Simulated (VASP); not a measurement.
# InAg (Pm-3m) in VASP: settings compared, part 2 of 2

VASP 6.6.1.

**4. Relaxation of cell and atoms, optB86b-vdW, spin-orbit coupling, no magnetisation**

Contents of INCAR:

```
  PREC = Accurate
  ENCUT = 580
  EDIFF = 1E-7
  ISMEAR = 1
  SIGMA = 0.1
  LREAL = False
  LASPH = True
  NELM = 60
  ALGO = Normal
  ISIF = 3
  LWAVE = False
  LCHARG = False
  MAGMOM = 0 0 0 0 0 0
  LORBIT = 11
  LSORBIT = True
  GGA_COMPAT = False
  LMAXMIX = 4
  GGA = MK
  LUSE_VDW = True
  AGGAC = 0.0
  PARAM1 = 0.1234
  PARAM2 = 1.0
  IBRION = 2
  NSW = 40
  EDIFFG = -0.005
```

Contents of KPOINTS:

```
Automatic mesh
0
Gamma
  6 6 6
```

Contents of POSCAR:

```
InAg
1.0
    3.4647886600      0.0000000000      0.0000000000
    0.0000000000      3.4647886600      0.0000000000
    0.0000000000      0.0000000000      3.4647886600
In Ag
1 1
Cartesian
    1.7323943300      1.7323943300      1.7323943300
    0.0000000000      0.0000000000      0.0000000000
```

Potentials or basis: VASP PAW PBE potentials, release 64 (In, Ag).

On the command line:

```sh
cat potpaw_PBE.64/In/POTCAR potpaw_PBE.64/Ag/POTCAR > POTCAR
mpirun -np 1 vasp_ncl > vasp.out
```

OUTCAR:

```text
PREC = Accurate
   ENCUT = 580
   EDIFF = 1E-7
   ISMEAR = 1
   LREAL = False
   LASPH = True
   NELM = 60
   ISIF = 3
   LORBIT = 11
   LSORBIT = True
   GGA = MK
   IBRION = 2
   NSW = 40
   EDIFFG = -0.005

 ion  position               nearest neighbor table
   1  0.500  0.500  0.500-   2 3.00   2 3.00   2 3.00   2 3.00   2 3.00   2 3.00   2 3.00   2 3.00

   2  0.000  0.000  0.000-   1 3.00   1 3.00   1 3.00   1 3.00   1 3.00   1 3.00   1 3.00   1 3.00

  LATTYP: Found a simple cubic cell.
 ALAT       =     3.4647886600

  Lattice vectors:

 A1 = (   3.4647886600,   0.0000000000,   0.0000000000)
 A2 = (   0.0000000000,   3.4647886600,   0.0000000000)
 A3 = (   0.0000000000,   0.0000000000,   3.4647886600)

Analysis of symmetry for initial positions (statically):
=====================================================================
 Subroutine PRICEL returns:
 Original cell was already a primitive cell.

 Routine SETGRP: Setting up the symmetry group for a
 simple cubic supercell.
[... 834 lines left out ...]
     0.0000000     0.0000000     0.0000000     0.0000000     0.0000000     0.0000000     0.0000000
     0.0000000     0.0000000     0.0000000     0.0000000     0.0000000     0.0000000     0.0000000
     0.0000000     0.0000000     0.0000000     0.0000000     0.0000000     0.0000000     0.0000000
     0.0000000     0.0000000     0.0000000     0.0000000     0.0000000     0.0000000     0.0000000
     0.0000000     0.0000000     0.0000000     0.0000000     0.0000000     0.0000000     0.0000000
     0.0000000     0.0000000     0.0000000     0.0000000     0.0000000     0.0000000     0.0000000
     0.0000000     0.0000000     0.0000000     0.0000000     0.0000000     0.0000000     0.0000000

 Ion:    2  E_soc:     -0.0492941
 l=   1
     0.0000000    -0.0018112    -0.0018112
    -0.0018112     0.0000000    -0.0018112
    -0.0018112    -0.0018112     0.0000000
 l=   2
     0.0000000    -0.0013376     0.0000000    -0.0013376    -0.0050668
    -0.0013376     0.0000000    -0.0038001    -0.0013376    -0.0012667
     0.0000000    -0.0038001     0.0000000    -0.0038001     0.0000000
    -0.0013376    -0.0013376    -0.0038001     0.0000000    -0.0012667
    -0.0050668    -0.0012667     0.0000000    -0.0012667     0.0000000
 l=   3
     0.0000000     0.0000000     0.0000000     0.0000000     0.0000000     0.0000000     0.0000000
     0.0000000     0.0000000     0.0000000     0.0000000     0.0000000     0.0000000     0.0000000
     0.0000000     0.0000000     0.0000000     0.0000000     0.0000000     0.0000000     0.0000000
     0.0000000     0.0000000     0.0000000     0.0000000     0.0000000     0.0000000     0.0000000
     0.0000000     0.0000000     0.0000000     0.0000000     0.0000000     0.0000000     0.0000000
     0.0000000     0.0000000     0.0000000     0.0000000     0.0000000     0.0000000     0.0000000
     0.0000000     0.0000000     0.0000000     0.0000000     0.0000000     0.0000000     0.0000000

 total charge

# of ion       s       p       d       tot
------------------------------------------
    1        1.307   1.112   0.137   2.555
    2        0.421   0.260   9.167   9.848
--------------------------------------------------
tot          1.728   1.372   9.303  12.403

 magnetization (x)

# of ion       s       p       d       tot
------------------------------------------
    1       -0.000   0.000  -0.000  -0.000
    2       -0.000   0.000   0.000   0.000
--------------------------------------------------
tot         -0.000   0.000  -0.000  -0.000

 magnetization (y)

# of ion       s       p       d       tot
------------------------------------------
    1       -0.000   0.000  -0.000  -0.000
    2        0.000  -0.000  -0.000  -0.000
--------------------------------------------------
tot          0.000  -0.000  -0.000  -0.000

 magnetization (z)

# of ion       s       p       d       tot
------------------------------------------
    1       -0.000   0.000   0.000   0.000
    2        0.000  -0.000   0.000  -0.000
--------------------------------------------------
tot         -0.000  -0.000   0.000   0.000
```

What came out:

```yaml
Free_energy: -0.6800 eV
Relaxed_volume: 20.88 Å³/atom
Relaxed_cell: a = 3.469 Å, b = 3.469 Å, c = 3.469 Å, α = 90.00°, β = 90.00°, γ = 90.00°
Space_group_after_relaxing_to_0.05_Å: Pm-3m (No. 221)
Energy_gained_by_relaxing: 0.1 meV/atom
Ionic_steps: 3
Pressure_after_relaxing: 0.0 GPa
Valence_electrons_inside_the_program's_atomic_spheres: In 2.56; Ag 9.85
```

Step by step:
```csv
step,energy change (eV),largest force (eV/Å),pressure (GPa),volume (Å³)
1,0.0000,0.0000,0.29,41.59
2,-0.0001,0.0000,-0.10,41.82
3,-0.0001,0.0000,0.01,41.75
```

Final structure:
```yaml
crystal:
  lattice:
    - [3.46922, 0.00000, 0.00000]
    - [0.00000, 3.46922, 0.00000]
    - [0.00000, 0.00000, 3.46922]
  atoms:
    - { symbol: In, position: [0.50000, 0.50000, 0.50000] }
    - { symbol: Ag, position: [0.00000, 0.00000, 0.00000] }
```

Caveat: the PAW data sets were made with another functional, which shifts forces and pressure a little.

**5. Single point, B3LYP+D2 (atoms moved at random, drawn with an rms of 0.05 Å)**

Contents of run.py:

```python
from ase import Atoms
from ase.calculators.vasp import Vasp
from ase.dft.bandgap import bandgap

atoms = Atoms(
    ['In', 'Ag'],
    cell=[[3.46478866, 0.0, 0.0], [0.0, 3.46478866, 0.0], [0.0, 0.0, 3.46478866]],
    scaled_positions=[[0.497058, 0.486521, 0.501073], [0.002212, 0.005211, -0.012118]],
    pbc=True,
)
calc = Vasp(
    directory='calc',
    xc='b3lyp',
    pp='PBE',
    setups='recommended',
    prec='Accurate',
    encut=520,
    ediff=1e-06,
    ismear=0,
    sigma=0.05,
    lreal=False,
    lasph=True,
    nelm=80,
    algo='Normal',
    isif=2,
    lwave=False,
    lcharg=False,
    precfock='Fast',
    ivdw=1,
    kpts=[4, 4, 4],
    gamma=True,
)
atoms.calc = calc

print('energy (eV):', atoms.get_potential_energy())
print('free energy (eV):', atoms.get_potential_energy(force_consistent=True))
print('forces (eV/A):')
print(atoms.get_forces())
print('stress (eV/A^3, Voigt):', atoms.get_stress())
print('Fermi level (eV):', calc.get_fermi_level())
gap, top, bottom = bandgap(calc)
print('band gap (eV):', gap, 'from (spin, k, band)', top, 'to', bottom)
```

Potentials or basis: VASP PAW PBE potentials, release 64 (In_d, Ag).

On the command line:

```sh
python run.py
```

The run converged. Its results:

```
Free energy                : -6.6900 eV
Pressure                   : 4.1 GPa
Largest force              : 0.058 eV/Å
Band gap on the k mesh     : none (metal or under the smearing width)
Dispersion energy per atom : -1.051 eV
```

Forces in eV/Å, atoms in the order of the input:
```
In   0.013  0.045 -0.033
Ag  -0.013 -0.045  0.033
```

Stress tensor (GPa, compression positive):
```
 4.64  0.05 -1.09
 0.05  3.12 -0.13
-1.09 -0.13  4.59
```

Levels at points of the mesh, in eV from the Fermi level:
| k point | band 8 | band 9 | band 10 | band 11 | band 12 | band 13 | band 14 | band 15 | band 16 |
| --- | --- | --- | --- | --- | --- | --- | --- | --- | --- |
| (0.00, 0.00, 0.00) | -7.36 | -6.49 | -6.49 | -6.49 | 3.41 | 3.42 | 3.44 | 6.66 | 8.94 |
| (0.50, 0.00, 0.00) | -7.34 | -6.98 | -6.97 | -6.52 | -4.90 | 7.65 | 7.66 | 9.13 | 9.20 |
| (0.00, 0.50, 0.00) | -7.34 | -6.98 | -6.97 | -6.53 | -4.88 | 7.65 | 7.67 | 9.21 | 9.25 |
| (0.00, 0.00, 0.50) | -7.34 | -6.98 | -6.97 | -6.52 | -4.89 | 7.64 | 7.67 | 9.20 | 9.21 |
| (0.50, 0.50, 0.00) | -6.72 | -6.72 | -6.21 | -3.31 | -3.29 | -2.19 | 0.48 | 8.30 | 10.73 |
| (0.00, 0.50, 0.50) | -6.72 | -6.72 | -6.21 | -3.31 | -3.29 | -2.19 | 0.48 | 8.30 | 10.73 |
| (0.50, 0.00, 0.50) | -6.72 | -6.72 | -6.21 | -3.30 | -3.29 | -2.21 | 0.47 | 8.31 | 10.74 |
| (0.50, 0.50, 0.50) | -7.71 | -6.18 | -6.17 | -1.95 | 2.21 | 2.25 | 2.32 | 2.86 | 2.95 |

Caveat: the k mesh is coarse (spacing up to 0.45 Å⁻¹), so the values aren't converged, least of all with exact exchange; atom-pairwise D2, TS and ULG terms overbind metals; the PAW data sets were made with another functional, which shifts forces and pressure a little; pairwise dispersion overbinds metals, which lowers pressure and volume.

**6. Overview**

```csv
task,level,potentials or basis,spin,cell,k mesh,cutoff (eV),smearing,grid for exact exchange (PRECFOCK),exchange at q = 0,mesh quality,gap on the mesh (eV),pressure (GPa)
single point,PBE,"VASP PAW PBE potentials, release 64 (In, Ag)",off,as given,8 × 8 × 8,500,gaussian 0.1 eV,-,-,not flagged,none,2.0
relaxation of cell and atoms,optB86b-vdW,"VASP PAW PBE potentials, release 64 (In, Ag)","SOC, no magnetisation",relaxed,6 × 6 × 6,580,methfessel-paxton 0.1 eV,-,-,not flagged,-,0.0
single point,B3LYP+D2,"VASP PAW PBE potentials, release 64 (In_d, Ag)",off,"atoms moved at random, drawn with an rms of 0.05 Å",4 × 4 × 4,520,gaussian 0.05 eV,Fast,default,coarse,none,4.1
```

Caveats: some runs use coarse meshes; the PAW data sets were made with another functional, which shifts forces and pressure a little (some runs); atom-pairwise D2, TS and ULG terms overbind metals (some runs); pairwise dispersion overbinds metals, which lowers pressure and volume (some runs).

Total energies depend on the potentials used, so only differences within one code and one set of settings carry meaning.
